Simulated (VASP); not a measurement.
# CeO2: structure and properties in VASP, part 2 of 11

What structure and properties does PBE + U give CeO2, and how near are they to the measured ones? The start is a cell from a database of measured crystal structures.

VASP 6.6.1, plane waves and PAW; the level of theory is named at each step.

Still holding for the runs below: DFT+U on an f shell has many metastable occupations, and no search among them was made.

So far: Set-up; Full relaxation (PBE + U).

### Step 2. Full relaxation (PBE + U) (continued)

Level of this step: PBE, DFT+U (Ce f 5 eV), spin-polarised from a ferromagnetic start (one magnetic atom a cell); plane waves and PAW (Ce, O) (VASP).

The steps of the relaxation:

| step | energy less that of the first step (eV) | largest force (eV/Å) | pressure (GPa) | volume (Å³) |
| --- | --- | --- | --- | --- |
| 1 | 0.0000 | 0.0000 | 10.59 | 39.53 |
| 2 | 0.0548 | 0.0000 | -11.59 | 44.72 |
| 3 | -0.0652 | 0.0000 | -0.31 | 41.63 |
| 4 | -0.0652 | 0.0000 | 0.10 | 41.57 |

| conventional cell, symmetrised | before | after | change |
| --- | --- | --- | --- |
| a (Å) | 5.407 | 5.499 | +1.7 % |
| b (Å) | 5.407 | 5.499 | +1.7 % |
| c (Å) | 5.407 | 5.499 | +1.7 % |
| volume (Å³/atom) | 13.18 | 13.86 | +5.2 % |

Final coordinates:

```
Ce O
1.0
     0.00000    2.74949    2.74949
     2.74949    0.00000    2.74949
     2.74949    2.74949    0.00000
Ce O
1 2
Direct
  0.00000 0.00000 0.00000
  0.25000 0.25000 0.25000
  0.75000 0.75000 0.75000
```

Numbers from this step:

```yaml
electrons: 24
bands: 19
irreducible_k_points: 16
symmetry_operations: 48
free_energy_toten: -24.32 eV
fermi_energy: 5.285 eV
pressure: 0.09773 GPa
metallic: no
valence_top_at_k: 0.5, 0.3333, 0.1667
conduction_bottom_at_k: 0.5, 0, 0
least_direct_gap_at_k: -0.3333, 0.1667, 0
scf_cycles_over_all_ionic_steps: 57
gap_on_the_k_mesh: 2.373 eV
least_direct_gap_on_the_k_mesh: 2.520 eV
```

The spin moment in the PAW sphere vanishes on all atoms.

It ends with forces that vanish by symmetry and a pressure of 0.10 GPa. The volume lies +5.2 % from that of the database's start.

### Step 3. Second relaxation

A relaxation keeps the plane waves of the cell it began with, so it is repeated from the new cell, on a basis made for it.

The input, INCAR:

```
SYSTEM = CeO2
PREC = Accurate
ENCUT = 520
EDIFF = 1E-06
NELM = 100
ISMEAR = 0
SIGMA = 0.05
LREAL = .FALSE.
ALGO = Normal
GGA = PE
NBANDS = 19
ISPIN = 2
MAGMOM = 1 0 0
LDAU = .TRUE.
LDAUTYPE = 2
LDAUL = 3 -1
LDAUU = 5 0
LDAUJ = 0 0
LDAUPRINT = 1
LASPH = .TRUE.
LMAXMIX = 6
LORBIT = 11
LWAVE = .FALSE.
LCHARG = .FALSE.
KPAR = 2
IBRION = 2
NSW = 60
ISIF = 3
EDIFFG = -0.01
```

The input, POSCAR:

```
CeO2
1.0
    0.0000000000      2.7494850744      2.7494850744
    2.7494850744      0.0000000000      2.7494850744
    2.7494850744      2.7494850744      0.0000000000
Ce O
1 2
Direct
    0.0000000000      0.0000000000      0.0000000000
    0.2500000000      0.2500000000      0.2500000000
    0.7500000000      0.7500000000      0.7500000000
```

The input, KPOINTS:

```
Automatic mesh
0
Gamma
6 6 6
0 0 0
```

Potentials, in the order of the species: Ce and O (PBE family, release 64).

On the command line:

```sh
$ mpirun -np 2 vasp_std
```

The log of the run:

```text
[... set-up lines as in an earlier step ...]
 entering main loop
       N       E                     dE             d eps       ncg     rms          rms(c)
DAV:   1     0.254327649836E+03    0.25433E+03   -0.10841E+04  1240   0.158E+03
DAV:   2     0.111761421709E+02   -0.24315E+03   -0.21251E+03  1536   0.298E+02
DAV:   3    -0.296150103834E+02   -0.40791E+02   -0.38163E+02  1449   0.154E+02
DAV:   4    -0.310158629426E+02   -0.14009E+01   -0.13994E+01  1837   0.282E+01
DAV:   5    -0.310903998303E+02   -0.74537E-01   -0.74516E-01  1970   0.517E+00    0.240E+01
DAV:   6    -0.248524272430E+02    0.62380E+01   -0.52467E+01  1848   0.466E+01    0.104E+01
DAV:   7    -0.248231037138E+02    0.29324E-01   -0.11099E+01  1734   0.461E+01    0.124E+01
DAV:   8    -0.245297984112E+02    0.29331E+00   -0.94460E-01  1840   0.851E+00    0.847E+00
DAV:   9    -0.246618494692E+02   -0.13205E+00   -0.32152E+00  1616   0.191E+01    0.748E+00
DAV:  10    -0.243332436250E+02    0.32861E+00   -0.84906E-01  1793   0.116E+01    0.178E+00
DAV:  11    -0.243401024475E+02   -0.68588E-02   -0.48026E-02  1774   0.145E+00    0.185E+00
DAV:  12    -0.243294659837E+02    0.10636E-01   -0.11905E-02  1864   0.102E+00    0.150E+00
DAV:  13    -0.243245473498E+02    0.49186E-02   -0.20263E-02  1545   0.199E+00    0.382E-01
DAV:  14    -0.243251780509E+02   -0.63070E-03   -0.20299E-03  1555   0.423E-01    0.207E-01
DAV:  15    -0.243250119421E+02    0.16611E-03   -0.30315E-04  2072   0.177E-01    0.172E-01
DAV:  16    -0.243250427145E+02   -0.30772E-04   -0.22016E-03  1603   0.553E-01    0.122E-01
DAV:  17    -0.243251056898E+02   -0.62975E-04   -0.30953E-04  1696   0.106E-01    0.129E-01
DAV:  18    -0.243249967297E+02    0.10896E-03   -0.88979E-05  1807   0.101E-01    0.786E-02
DAV:  19    -0.243249121362E+02    0.84594E-04   -0.21771E-04  1778   0.142E-01    0.438E-02
DAV:  20    -0.243249071033E+02    0.50329E-05   -0.16564E-05  1821   0.359E-02    0.300E-02
DAV:  21    -0.243249032700E+02    0.38333E-05   -0.11359E-05  1615   0.417E-02    0.119E-02
DAV:  22    -0.243249029823E+02    0.28771E-06   -0.90386E-07   912   0.998E-03
   1 F= -.24324903E+02 E0= -.24324903E+02  d E =-.243249E+02  mag=     0.0000
 curvature:   0.00 expect dE= 0.000E+00 dE for cont linesearch  0.000E+00
 trial: gam= 0.00000 g(F)=  0.115E-48 g(S)=  0.654E-04 ort = 0.000E+00 (trialstep = 0.100E+01)
 search vector abs. value=  0.654E-04
 bond charge predicted
       N       E                     dE             d eps       ncg     rms          rms(c)
DAV:   1    -0.243254738731E+02   -0.57060E-03   -0.14082E-02  1312   0.106E+00    0.287E-01
DAV:   2    -0.243250599109E+02    0.41396E-03   -0.20578E-03  1416   0.556E-01    0.948E-02
DAV:   3    -0.243249776976E+02    0.82213E-04   -0.11079E-03  1730   0.337E-01    0.874E-02
DAV:   4    -0.243249212933E+02    0.56404E-04   -0.18786E-04  1688   0.167E-01    0.904E-03
DAV:   5    -0.243249202830E+02    0.10103E-05   -0.37984E-05  1904   0.302E-02    0.912E-03
DAV:   6    -0.243249202263E+02    0.56671E-07   -0.32647E-06  1161   0.130E-02
   2 F= -.24324920E+02 E0= -.24324920E+02  d E =-.172440E-04  mag=     0.0000
 trial-energy change:   -0.000017  1 .order   -0.000004   -0.000065    0.000057
 step:   0.6747(harm=  0.5324)  dis= 0.00000  next Energy=   -24.324929 (dE=-0.261E-04)
 bond charge predicted
       N       E                     dE             d eps       ncg     rms          rms(c)
DAV:   1    -0.243249920168E+02   -0.71734E-04   -0.14733E-03  1312   0.342E-01    0.916E-02
DAV:   2    -0.243249438030E+02    0.48214E-04   -0.21468E-04  1616   0.175E-01    0.291E-02
DAV:   3    -0.243249372521E+02    0.65509E-05   -0.11750E-04  1766   0.104E-01    0.277E-02
DAV:   4    -0.243249305962E+02    0.66559E-05   -0.20660E-05  1680   0.559E-02    0.453E-03
DAV:   5    -0.243249304335E+02    0.16273E-06   -0.34868E-06  1352   0.106E-02
   3 F= -.24324930E+02 E0= -.24324930E+02  d E =-.274512E-04  mag=     0.0000
 curvature:  -0.24 expect dE=-0.103E-05 dE for cont linesearch -0.103E-05
 trial: gam= 0.00000 g(F)=  0.367E-49 g(S)=  0.428E-05 ort =-0.167E-04 (trialstep = 0.935E+00)
 search vector abs. value=  0.428E-05
 reached required accuracy - stopping structural energy minimisation
```

It took 74 s on 2 MPI ranks of AMD EPYC 7R43, shared host; peak memory 0.36 GiB; 2.4 min of CPU time.

OUTCAR, selected parts (step 3):

```text
  LATTYP: Found a face centered cubic cell.
 ALAT       =     5.4989701488

The static configuration has the point symmetry O_h .

 Found     16 irreducible k-points:

   dimension x,y,z NGX =    30 NGY =   30 NGZ =   30
   dimension x,y,z NGXF=    60 NGYF=   60 NGZF=   60

   ENCUT  =  520.0 eV  38.22 Ry    6.18 a.u.   7.23  7.23  7.23*2*pi/ulx,y,z

   NELECT =      24.0000    total number of electrons

atom =   1  type =  1  l = 3

 onsite density matrix

spin component  1

  0.0386  0.0000  0.0103  0.0000  0.0000  0.0000  0.0000
  0.0000  0.1384 -0.0000  0.0000 -0.0000 -0.0000 -0.0000
  0.0103 -0.0000  0.0333 -0.0000 -0.0000 -0.0000  0.0000
  0.0000  0.0000 -0.0000  0.0466  0.0000 -0.0000  0.0000
  0.0000 -0.0000 -0.0000  0.0000  0.0333  0.0000 -0.0103
  0.0000 -0.0000 -0.0000 -0.0000  0.0000  0.0253  0.0000
  0.0000 -0.0000  0.0000  0.0000 -0.0103  0.0000  0.0386

spin component  2

 occupancies and eigenvectors

  o =  0.0253  v = -0.6114  0.0000  0.7893  0.0000  0.0123  0.0549  0.0095  0.0000  0.0000  0.0000  0.0000  0.0000  0.0000  0.0000      0.0000  0.0000  0.0000  0.0000  0.0000  0.0000  0.0000  0.0000  0.0000  0.0000  0.0000  0.0000  0.0000  0.0000
  o =  0.0253  v =  0.0328 -0.0000 -0.0423  0.0000 -0.0585  0.9958 -0.0453  0.0000  0.0000  0.0000  0.0000  0.0000  0.0000  0.0000      0.0000  0.0000  0.0000  0.0000  0.0000  0.0000  0.0000  0.0000  0.0000  0.0000  0.0000  0.0000  0.0000  0.0000
  o =  0.0253  v =  0.0119 -0.0000 -0.0154  0.0000  0.7883  0.0731  0.6106  0.0000  0.0000  0.0000  0.0000  0.0000  0.0000  0.0000      0.0000  0.0000  0.0000  0.0000  0.0000  0.0000  0.0000  0.0000  0.0000  0.0000  0.0000  0.0000  0.0000  0.0000
  o =  0.0253  v =  0.0000  0.0000  0.0000  0.0000  0.0000  0.0000  0.0000  0.6121  0.0000 -0.7902 -0.0000 -0.0129 -0.0234 -0.0100      0.0000  0.0000  0.0000  0.0000  0.0000  0.0000  0.0000  0.0000  0.0000  0.0000  0.0000  0.0000  0.0000  0.0000
  o =  0.0253  v =  0.0000  0.0000  0.0000  0.0000  0.0000  0.0000  0.0000  0.0102 -0.0000 -0.0132 -0.0000  0.7904  0.0137  0.6122      0.0000  0.0000  0.0000  0.0000  0.0000  0.0000  0.0000  0.0000  0.0000  0.0000  0.0000  0.0000  0.0000  0.0000
  o =  0.0253  v =  0.0000  0.0000  0.0000  0.0000  0.0000  0.0000  0.0000 -0.0142  0.0000  0.0183 -0.0000  0.0111 -0.9996  0.0086      0.0000  0.0000  0.0000  0.0000  0.0000  0.0000  0.0000  0.0000  0.0000  0.0000  0.0000  0.0000  0.0000  0.0000
  o =  0.0466  v =  0.7905  0.0000  0.6124  0.0041  0.0036 -0.0000 -0.0046  0.0000  0.0000  0.0000  0.0000  0.0000  0.0000  0.0000      0.0000  0.0000  0.0000  0.0000  0.0000  0.0000  0.0000  0.0000  0.0000  0.0000  0.0000  0.0000  0.0000  0.0000
  o =  0.0466  v =  0.0046  0.0000  0.0035  0.0089 -0.6123 -0.0000  0.7905  0.0000  0.0000  0.0000  0.0000  0.0000  0.0000  0.0000      0.0000  0.0000  0.0000  0.0000  0.0000  0.0000  0.0000  0.0000  0.0000  0.0000  0.0000  0.0000  0.0000  0.0000
  o =  0.0466  v = -0.0033  0.0000 -0.0025  1.0000  0.0054 -0.0000 -0.0070  0.0000  0.0000  0.0000  0.0000  0.0000  0.0000  0.0000      0.0000  0.0000  0.0000  0.0000  0.0000  0.0000  0.0000  0.0000  0.0000  0.0000  0.0000  0.0000  0.0000  0.0000
  o =  0.0466  v =  0.0000  0.0000  0.0000  0.0000  0.0000  0.0000  0.0000  0.7906  0.0000  0.6124  0.0030  0.0026 -0.0000 -0.0034      0.0000  0.0000  0.0000  0.0000  0.0000  0.0000  0.0000  0.0000  0.0000  0.0000  0.0000  0.0000  0.0000  0.0000
  o =  0.0466  v =  0.0000  0.0000  0.0000  0.0000  0.0000  0.0000  0.0000  0.0034  0.0000  0.0026 -0.0248 -0.6122  0.0000  0.7903      0.0000  0.0000  0.0000  0.0000  0.0000  0.0000  0.0000  0.0000  0.0000  0.0000  0.0000  0.0000  0.0000  0.0000
  o =  0.0466  v =  0.0000  0.0000  0.0000  0.0000  0.0000  0.0000  0.0000 -0.0023 -0.0000 -0.0018  0.9997 -0.0152 -0.0000  0.0196      0.0000  0.0000  0.0000  0.0000  0.0000  0.0000  0.0000  0.0000  0.0000  0.0000  0.0000  0.0000  0.0000  0.0000
  o =  0.1384  v =  0.0000 -1.0000 -0.0000 -0.0000 -0.0000 -0.0000  0.0000  0.0000  0.0000  0.0000  0.0000  0.0000  0.0000  0.0000      0.0000  0.0000  0.0000  0.0000  0.0000  0.0000  0.0000  0.0000  0.0000  0.0000  0.0000  0.0000  0.0000  0.0000
  o =  0.1384  v =  0.0000  0.0000  0.0000  0.0000  0.0000  0.0000  0.0000  0.0000 -1.0000  0.0000 -0.0000 -0.0000 -0.0000  0.0000      0.0000  0.0000  0.0000  0.0000  0.0000  0.0000  0.0000  0.0000  0.0000  0.0000  0.0000  0.0000  0.0000  0.0000

 E-fermi :   5.2668

 spin component 1
 k-point     1 :       0.0000    0.0000    0.0000
  band No.  band energies     occupation
    ...
      8       1.3846      1.00000
      9       1.3846      1.00000
     10       4.7391      1.00000
     11       4.7391      1.00000
     12       4.7391      1.00000
     13       7.5468      0.00000
     14       7.8959      0.00000
     15       7.8959      0.00000
     16       7.8959      0.00000
     17       8.2600      0.00000
    ...

 k-point     2 :       0.1667    0.0000    0.0000
  band No.  band energies     occupation
    ...
      8       1.6206      1.00000
      9       2.0149      1.00000
     10       4.4518      1.00000
     11       4.5981      1.00000
     12       4.5981      1.00000
     13       7.5764      0.00000
     14       7.8577      0.00000
     15       7.8577      0.00000
     16       7.8979      0.00000
     17       8.0728      0.00000
    ...

 k-point     3 :       0.3333    0.0000    0.0000
  band No.  band energies     occupation
    ...
      8       2.0558      1.00000
      9       3.2439      1.00000
     10       4.0565      1.00000
     11       4.4335      1.00000
     12       4.4335      1.00000
     13       7.5705      0.00000
     14       7.7542      0.00000
     15       7.7542      0.00000
     16       7.8389      0.00000
     17       7.9020      0.00000
    ...

 k-point     4 :       0.5000    0.0000    0.0000
  band No.  band energies     occupation
    ...
      8       2.2323      1.00000
      9       3.8603      1.00000
     10       3.8977      1.00000
     11       4.4382      1.00000
     12       4.4382      1.00000
     13       7.4026      0.00000
     14       7.7131      0.00000
     15       7.7131      0.00000
     16       7.9040      0.00000
     17       7.9155      0.00000
    ...

  Total       -0.0094233     -0.0094233     -0.0094233     -0.0000000     -0.0000000     -0.0000000
  in kB       -0.3627507     -0.3627507     -0.3627507     -0.0000000     -0.0000000     -0.0000000
  external PRESSURE =      -0.3627507 kB  Pullay stress =       0.0000000 kB

  energy-cutoff  :      520.00
  volume of cell :       41.62
      direct lattice vectors                 reciprocal lattice vectors
     0.000000000  2.750583165  2.750583165    -0.181779634  0.181779634  0.181779634
     2.750583165  0.000000000  2.750583165     0.181779634 -0.181779634  0.181779634
     2.750583165  2.750583165  0.000000000     0.181779634  0.181779634 -0.181779634

 POSITION                                       TOTAL-FORCE (eV/Angst)
 -----------------------------------------------------------------------------------
      0.00000      0.00000      0.00000         0.000000     -0.000000     -0.000000
      1.37529      1.37529      1.37529         0.000000      0.000000      0.000000
      4.12587      4.12587      4.12587        -0.000000     -0.000000     -0.000000
 -----------------------------------------------------------------------------------
    total drift:                                0.000000     -0.000000      0.000000

  FREE ENERGIE OF THE ION-ELECTRON SYSTEM (eV)
  ---------------------------------------------------
  free  energy   TOTEN  =       -24.3249304335 eV

  energy  without entropy=      -24.3249304335  energy(sigma->0) =      -24.32493043

 total charge
# of ion       s       p       d       f       tot
--------------------------------------------------
    1        2.010   5.815   0.910   0.699   9.433
    2        1.571   3.445   0.000   0.000   5.016
    3        1.571   3.445   0.000   0.000   5.016
--------------------------------------------------
tot          5.152  12.705   0.910   0.699  19.465

 magnetization (x)
# of ion       s       p       d       f       tot
--------------------------------------------------
    1        0.000   0.000   0.000   0.000   0.000
    2       -0.000  -0.000   0.000   0.000  -0.000
    3       -0.000  -0.000   0.000   0.000  -0.000
--------------------------------------------------
tot          0.000  -0.000   0.000   0.000  -0.000

[... 4 parts as in an earlier step ...]

[... 6 further parts left out ...]
```

CONTCAR:

```
CeO2
   1.00000000000000
     0.0000000000000000    2.7505831652529169    2.7505831652529169
     2.7505831652529169    0.0000000000000000    2.7505831652529169
     2.7505831652529169    2.7505831652529169    0.0000000000000000
  Ce              O
     1     2
Direct
     0.0000000000000000    0.0000000000000000    0.0000000000000000
     0.2500000000000000    0.2500000000000000    0.2500000000000000
     0.7500000000000000    0.7500000000000000    0.7500000000000000
```

Little changed from the start: no atom moved by 0.005 Å and no cell edge by 0.1 %.

This step gave:

* Fermi energy: 5.267 eV
* pressure: -0.03628 GPa
* SCF cycles over all ionic steps: 33
* gap on the k-mesh: 2.368 eV
* least direct gap on the k-mesh: 2.515 eV

It ends with forces that vanish by symmetry and a pressure of -0.04 GPa. The volume moved by only 0.12 %, so the volume is settled.

(Continued in part 3 of 11.)

[Lines on the potential files, build, host, timing and source positions are cut from VASP's logs without a mark.]

[Logs are printed without paths, hosts, clocks, repeated set-up lines and the standing remarks that a program may print on its own settings, such as how far it seeks lower states.]

[Hosts, paths, dates, database ids (printed as entryN), source tags and the programs' standing remarks are cut or masked in the printed files.]

[A measured line is paired with the nearest computed mode of its activity, which favours agreement.]

[In band tables of VASP the shares of atoms and orbitals are scaled to a sum of 1 inside the atoms' spheres.]
